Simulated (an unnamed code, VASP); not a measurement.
## One calculation of CaGaSiH, two programs

INCAR

```
SYSTEM = CaGaSiH
PREC = Accurate ; ENCUT = 520
EDIFF = 1E-7 ; ISMEAR = 0
SIGMA = 0.03 ; LREAL = .FALSE.
LASPH = .TRUE. ; NELM = 100
ALGO = Fast ; ISIF = 2
LWAVE = .FALSE. ; LCHARG = .FALSE.
NBANDS = 22
```

File KPOINTS:

```
regular mesh
0
G
  12 12 8
  0 0 0
```

POSCAR

```
CaGaSiH
1.0
    3.8498739120      0.0000000000      0.0000000000
   -1.9249369560      3.3340886091      0.0000000000
    0.0000000000      0.0000000000      5.3783596780
Ca Ga Si H
1 1 1 1
Direct
    0.3333333333      0.6666666667      0.0000000000
    0.0000000000      0.0000000000      0.5568000000
    0.6666666667      0.3333333333      0.4337000000
    0.0000000000      0.0000000000      0.9250000000
```

Input for the unnamed code:

```yaml
crystal:
  lattice:
    - [3.849873912, 0.0, 0.0]
    - [-1.924936956, 3.3340886091, 0.0]
    - [0.0, 0.0, 5.378359678]
  atoms:
    - { symbol: Ca, position: [0.3333333333, 0.6666666667, 0.0] }
    - { symbol: Ga, position: [0.0, 0.0, 0.5568] }
    - { symbol: Si, position: [0.6666666667, 0.3333333333, 0.4337] }
    - { symbol: H, position: [0.0, 0.0, 0.925] }
basis:
  ecutwfc: 420
kpoints:
  mp_grid: { grid: [12, 12, 8] }
hamiltonian:
  xc: lda
scf:
  occupations: { method: gaussian, width: 0.03 }
output:
  forces: true
  stress: true
  eigenvalues: true
```

Alike in both runs: task single point; functional LDA; k mesh 12 × 12 × 8; occupations gaussian, width 0.03 eV; no spin polarisation.

|  | VASP | unnamed code |
| --- | --- | --- |
| version | VASP 6.6.1 | unnamed code |
| potentials or method | VASP PAW LDA potentials, release 64 (Ca_sv, Ga_d, Si, H) | scalar-relativistic, plane waves, PAW |
| plane-wave cutoff (eV) | 520 | 420 |
| valence electrons in the cell | 28 | 28 |

|  | VASP | unnamed code | unnamed code less VASP |
| --- | --- | --- | --- |
| gap on the k mesh at the Fermi level (eV) | none | none | - |
| pressure (GPa) | 0.6 | 0.5 | -0.13 |
| largest component of the traceless stress (GPa) | 10.26 | 10.17 | -0.093 |
| rms of the force components (eV/Å) | 0.109 | 0.108 | -0.0011 |

Atom by atom the forces differ by 0.002 eV/Å (rms over components). A gap of «none» marks a metal or a gap that the smearing closes.
